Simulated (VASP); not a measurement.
# Si (P6/mmm) in VASP: a series of runs

The runs below take Si through single point, with PBEsol.

All numbers are computed with VASP 6.6.1; they aren't measurements. Logs are shortened: lines on timing, memory, paths and dates and some standing lists are left out, and cuts for length are marked.

### Step 1. The structure

It takes space group P6/mmm (No. 191, hexagonal). Conventional cell: a = 2.523 Å, b = 2.523 Å, c = 2.369 Å, α = 90.00°, β = 90.00°, γ = 120.00°. Si (site symmetry 6/mmm) has 8 Si at 2.37 to 2.52 Å as nearest neighbours.

This isn't the form of Si at room conditions, which is diamond.

### Step 2. Single point, PBEsol

Contents of INCAR:

```
SYSTEM = Si
PREC = Accurate
ENCUT = 520
EDIFF = 1E-6
ISMEAR = 1
SIGMA = 0.05
LREAL = .FALSE.
LASPH = .TRUE.
NELM = 60
ALGO = Normal
ISIF = 2
LWAVE = .FALSE.
LCHARG = .FALSE.
GGA = PS
NBANDS = 8
```

Contents of KPOINTS:

```
Automatic mesh
0
G
  9 9 8
  0 0 0
```

Contents of POSCAR:

```
Si
1.0
    2.5227812943      0.0000000000      0.0000000000
   -1.2613906472      2.1847964874      0.0000000000
    0.0000000000      0.0000000000      2.3690383900
Si
1
Direct
    0.0000000000      0.0000000000      0.0000000000
```

Potentials or basis: VASP PAW PBE potentials, release 64 (Si).

Run with:

```bash
> cat potpaw_PBE.64/Si/POTCAR > POTCAR
> mpirun -np 1 vasp_std > vasp.out
```

OUTCAR:

```text
SYSTEM = Si
   PREC = Accurate
   ENCUT = 520
   EDIFF = 1E-6
   ISMEAR = 1
   LREAL = .FALSE.
   LASPH = .TRUE.
   NELM = 60
   ISIF = 2
   GGA = PS

 ion  position               nearest neighbor table
   1  0.000  0.000  0.000-

  LATTYP: Found a hexagonal cell.
 ALAT       =     2.5227812943
 C/A-ratio  =     0.9390581718

  Lattice vectors:

 A1 = (   2.5227812943,   0.0000000000,   0.0000000000)
 A2 = (  -1.2613906472,   2.1847964874,   0.0000000000)
 A3 = (   0.0000000000,   0.0000000000,   2.3690383900)

Analysis of symmetry for initial positions (statically):
=====================================================================
 Subroutine PRICEL returns:
 Original cell was already a primitive cell.

 Routine SETGRP: Setting up the symmetry group for a
 hexagonal supercell.

 Subroutine GETGRP returns: Found 24 space group operations
 (whereof 24 operations were pure point group operations)
 out of a pool of 24 trial point group operations.

The static configuration has the point symmetry D_6h.

Analysis of symmetry for dynamics (positions and initial velocities):
=====================================================================
 Subroutine PRICEL returns:
 Original cell was already a primitive cell.

 Routine SETGRP: Setting up the symmetry group for a
 hexagonal supercell.

 Subroutine GETGRP returns: Found 24 space group operations
 (whereof 24 operations were pure point group operations)
 out of a pool of 24 trial point group operations.

The dynamic configuration has the point symmetry D_6h.

 Subroutine INISYM returns: Found 24 space group operations
 (whereof 24 operations are pure point group operations),
 and found     1 'primitive' translations

----------------------------------------------------------------------------------------

                                     Primitive cell

  volume of cell :      13.0576

  direct lattice vectors                    reciprocal lattice vectors
     2.522781294  0.000000000  0.000000000     0.396387908  0.228854268  0.000000000
    -1.261390647  2.184796487  0.000000000     0.000000000  0.457708535  0.000000000
     0.000000000  0.000000000  2.369038390     0.000000000  0.000000000  0.422112197

  length of vectors
     2.522781294  2.522784584  2.369038390     0.457709132  0.457708535  0.422112197

[... 74 lines left out ...]
   LSORBIT =      F    spin-orbit coupling
   LASPH  =      T    aspherical Exc in radial PAW
   ENCUT  =  520.0 eV  38.22 Ry    6.18 a.u.   4.69  4.69  4.40*2*pi/ulx,y,z
   NELM   =     60;   NELMIN=  2; NELMDL= -5     # of ELM steps
   EDIFF  = 0.1E-05   stopping-criterion for ELM
   LREAL  =      F    real-space projection
   EDIFFG = 0.1E-04   stopping-criterion for IOM
   NSW    =      0    number of steps for IOM
   IBRION =     -1    ionic relax: 0-MD 1-quasi-New 2-CG
   NFREE  =      0    steps in history (QN), initial steepest desc. (CG)
   ISIF   =      2    stress and relaxation
   ISYM   =      2    0-nonsym 1-usesym 2-fastsym
   POTIM  = 0.5000    time-step for ionic-motion
   TEBEG  =    0.0;   TEEND  =   0.0 temperature during run
   PSTRESS=    0.0 pullay stress
   NELECT =       4.0000    total number of electrons
   NUPDOWN=      -1.0000    fix difference up-down
   EMIN   =  10.00;   EMAX   =-10.00  energy-range for DOS
   EFERMI =   0.00;   METHOD = LEGACY
   ISMEAR =     1;   SIGMA  =   0.05  broadening in eV -4-tet -1-fermi 0-gaus
   EFERMI_NEDOS =   21; number of points for ismear=-14 and -15
   IALGO  =     38    algorithm
   IMIX   =      4    mixing-type and parameters
     AMIX     =   0.40;   BMIX     =  1.00
     AMIX_MAG =   1.60;   BMIX_MAG =  1.00
  volume/ion in A,a.u.               =      13.06        88.12
  Fermi-wavevector in a.u.,A,eV,Ry     =   1.103589  2.085480 16.570646  1.217908
  Thomas-Fermi vector in A             =   2.240049
   LORBIT       =      0    0 simple, 1 ext, 2 COOP (PROOUT), +10 PAW based schemes
   GGA     = PS    functional components
   LHFCALC =     F    Hartree Fock is set to
   AEXX    =    0.0000 exact exchange contribution
   IVDW    =     0    specifies the selected vdW correction
   LEPSILON=     F    determine dielectric tensor
   LRPA    =     F    only Hartree local field effects (RPA)
 non-spin polarized calculation
 Methfessel and Paxton  Order N= 1 SIGMA  =   0.05
  energy-cutoff  :      520.00
  volume of cell :       13.06
 maximum number of plane-waves:       369
 NGX is ok and might be reduce to    20
   NGX =  9   NGY =  9   NGZ =  9

 number of electron       4.0000000 magnetization

 Free energy of the ion-electron system (eV)
  ---------------------------------------------------
  ext. energy  EPLUGINS =         0.00000000
  ---------------------------------------------------
  free energy    TOTEN  =        -5.43914119 eV

  energy without entropy =       -5.43849208  energy(sigma->0) =       -5.43892482

 E-fermi :  11.3764     XC(G=0): -11.6057

 val. band max:       11.0379320634   @ k =   0.2222   0.0000   0.2500
 cond. band min:      11.3845754463   @ k =   0.2222   0.1111   0.0000
 fundamental gap:      0.3466433828
 Fermi energy:        11.3763857740

 k-point     1 :       0.0000    0.0000    0.0000
  band No.  band energies     occupation
      1      -4.0009      2.00000
      2      18.8570      0.00000
      3      20.1416      0.00000
      4      22.8600      0.00000
      5      22.8601      0.00000
      6      23.9334      0.00000
      7      23.9335      0.00000
      8      29.5437      0.00000
[... 243 lines left out ...]
 k-point    24 :       0.3333    0.3333    0.1250
  band No.  band energies     occupation
      1       5.9391      2.00000
      2       6.3734      2.00000
      3       6.3734      2.00000
      4      23.0787      0.00000
      5      25.4096      0.00000
      6      25.4096      0.00000
      7      31.7626      0.00000
      8      33.0273      0.00000

 [... further k-points ...]
[... 5 lines left out ...]
  --------------------------------------------------------------------------------------
  -------------------------------------------------------------------------------------
  Total        1.3820627      1.3820675      1.7873284     -0.0000000      0.0000000      0.0000000
  in kB      169.5803887    169.5809784    219.3068749     -0.0000000      0.0000000      0.0000000
  external PRESSURE =     186.1560807 kB  Pullay stress =       0.0000000 kB

 VOLUME and BASIS-vectors are now :
 -----------------------------------------------------------------------------
  energy-cutoff  :      520.00
  volume of cell :       13.06
      direct lattice vectors                 reciprocal lattice vectors
     2.522781294  0.000000000  0.000000000     0.396387908  0.228854268  0.000000000
    -1.261390647  2.184796487  0.000000000     0.000000000  0.457708535  0.000000000
     0.000000000  0.000000000  2.369038390     0.000000000  0.000000000  0.422112197

 POSITION                                       TOTAL-FORCE (eV/Angst)
 -----------------------------------------------------------------------------------
      0.00000      0.00000      0.00000         0.000000      0.000000      0.000000
 -----------------------------------------------------------------------------------
    total drift:                               -0.000000     -0.000000      0.000000

  FREE ENERGIE OF THE ION-ELECTRON SYSTEM (eV)
  ---------------------------------------------------
  free  energy   TOTEN  =        -5.4391411905 eV

  energy  without entropy=       -5.4384920831  energy(sigma->0) =       -5.43892482
```

stdout:

```text
POSCAR found type information on POSCAR Si
 POSCAR found :  1 types and       1 ions
 scaLAPACK will be used
 -----------------------------------------------------------------------------
|                                                                             |
|                                                                             |
|     You enforced a specific xc type in the INCAR file but a different       |
|     I HOPE YOU KNOW WHAT YOU ARE DOING!                                     |
|                                                                             |
 -----------------------------------------------------------------------------

 LDA part: xc-table for (Slater+PW92), standard interpolation
 POSCAR, INCAR and KPOINTS ok, starting setup
 FFT: planning ... GRIDC
 FFT: planning ... GRID_SOFT
 FFT: planning ... GRID
 WAVECAR not read
 entering main loop
```

It took 5.1 s on 1 thread of Intel Xeon 6975P-C, shared host; peak memory 0.12 GiB.

What came out:

```
Free energy            : -5.4391 eV
Pressure               : 18.6 GPa
Band gap on the k mesh : none (metal or under the smearing width)
```

Stress tensor (GPa, compression positive):
```
16.96  0.00  0.00
 0.00 16.96  0.00
 0.00  0.00 21.93
```

Levels at points of the mesh, in eV from the Fermi level:
```tsv
k point	band 1	band 2	band 3	band 4	band 5	band 6	band 7
(0.00, 0.00, 0.00)	-15.38	7.48	8.77	11.48	11.48	12.56	12.56
(0.00, 0.00, 0.50)	-9.83	-8.21	15.63	15.63	15.79	15.79	17.23
```

Caveat: so large a pressure means that the cell lies far from this level's equilibrium, or that cutoff or potentials fall short; the potentials were made for another functional, which shifts forces and pressure.

### Step 3. Single point, PBEsol

This run uses another cell than the first one, of 13.12 Å³/atom, 1.005 times its volume.

Contents of INCAR:

```
SYSTEM = Si
PREC     = Accurate       ! precision mode
ENCUT    = 520            ! plane-wave cutoff, eV
EDIFF    = 1E-6           ! SCF threshold, eV
ISMEAR   = 1              ! smearing method
SIGMA    = 0.05           ! smearing width, eV
LREAL    = .False.        ! projectors in reciprocal space
LASPH    = .True.         ! aspherical terms in the spheres
NELM     = 100            ! most SCF steps
ALGO     = Normal         ! electronic algorithm
ISIF     = 2              ! what is computed and relaxed
LWAVE    = .False.        ! write WAVECAR
LCHARG   = .False.        ! write CHGCAR
GGA      = PS             ! functional
NBANDS   = 8              ! bands
```

Contents of KPOINTS:

```
regular mesh
0
Gamma
  9 9 8
  0 0 0
```

Contents of POSCAR:

```
Si
1.0
    2.5270000000      0.0000000000      0.0000000000
   -1.2635000000      2.1884500000      0.0000000000
    0.0000000000      0.0000000000      2.3730000000
Si
1
Direct
    0.0000000000      0.0000000000      0.0000000000
```

Potentials or basis: VASP PAW PBE potentials, release 64 (Si).

Run with:

```bash
> cat potpaw_PBE.64/Si/POTCAR > POTCAR
> mpirun -np 1 vasp_std > vasp.out
```

Run time: 5.2 s. Hardware: 1 thread of Intel Xeon 6975P-C, shared host; peak memory 0.12 GiB.

The run converged. Its results:

```yaml
Free_energy: -5.4466 eV
Pressure: 17.6 GPa
Band_gap_on_the_k_mesh: none (metal or under the smearing width)
```

Stress tensor (GPa, compression positive):
```
16.12  0.00  0.00
 0.00 16.12  0.00
 0.00  0.00 20.60
```

Levels at points of the mesh, in eV from the Fermi level:
| k point | band 1 | band 2 | band 3 | band 4 | band 5 | band 6 | band 7 |
| --- | --- | --- | --- | --- | --- | --- | --- |
| (0.00, 0.00, 0.00) | -15.33 | 7.48 | 8.73 | 11.42 | 11.42 | 12.54 | 12.54 |
| (0.00, 0.00, 0.50) | -9.81 | -8.18 | 15.59 | 15.59 | 15.70 | 15.70 | 17.19 |

Caveat: so large a pressure means that the cell lies far from this level's equilibrium, or that cutoff or potentials fall short; the potentials were made for another functional, which shifts forces and pressure.

### Step 4. Single point, PBEsol

This run uses another cell than the first one, of 13.19 Å³/atom, 1.010 times its volume.

Contents of INCAR:

```
SYSTEM = Si
ALGO = Normal
EDIFF = 1E-6
ENCUT = 520
GGA = PS
ISIF = 2
ISMEAR = 1
LASPH = .True.
LCHARG = .False.
LREAL = .False.
LWAVE = .False.
NBANDS = 8
NELM = 80
PREC = Accurate
SIGMA = 0.05
```

Contents of KPOINTS:

```
k-points
0
Gamma
  9 9 8
  0 0 0
```

Contents of POSCAR:

```
Si
1.0
    2.5312046667      0.0000000000      0.0000000000
   -1.2656023333      2.1920913545      0.0000000000
    0.0000000000      0.0000000000      2.3769484266
Si
1
Direct
    0.0000000000      0.0000000000      0.0000000000
```

Run with:

```bash
> cat potpaw_PBE.64/Si/POTCAR > POTCAR
> mpirun -np 1 vasp_std > vasp.out
```

Wall time 6.1 s (1 thread of Intel Xeon 6975P-C, shared host); peak memory 0.12 GiB.

The run converged. Its results:

| Item | Value |
| --- | --- |
| Free energy | -5.4536 eV |
| Pressure | 16.6 GPa |
| Band gap on the k mesh | none (metal or under the smearing width) |

Stress tensor (GPa, compression positive):
```
15.31  0.00  0.00
 0.00 15.31  0.00
 0.00  0.00 19.30
```

Levels at points of the mesh, in eV from the Fermi level:
```tsv
k point	band 1	band 2	band 3	band 4	band 5
(0.00, 0.00, 0.00)	-15.28	7.47	8.69	11.36	11.36
(0.00, 0.00, 0.50)	-9.79	-8.14	15.56	15.56	15.61
```

Caveat: so large a pressure means that the cell lies far from this level's equilibrium, or that cutoff or potentials fall short; the potentials were made for another functional, which shifts forces and pressure.

### Step 5. The runs side by side

```csv
cell,gap on the mesh (eV),pressure (GPa)
"P6/mmm, 13.06 Å³/atom",none,18.6
"P6/mmm, 13.12 Å³/atom",none,17.6
"P6/mmm, 13.19 Å³/atom",none,16.6
```

Alike in all rows: task single point; level PBEsol; potentials or basis VASP PAW PBE potentials, release 64 (Si); no spin polarisation; k mesh 9 × 9 × 8; cutoff (eV) 520; smearing methfessel-paxton 0.05 eV.

Every run on the cell as given and a fine mesh finds a metal.

Caveats: so large a pressure means that the cell lies far from this level's equilibrium, or that cutoff or potentials fall short; the potentials were made for another functional, which shifts forces and pressure.

Absolute energies hang on the potentials; compare differences alone.
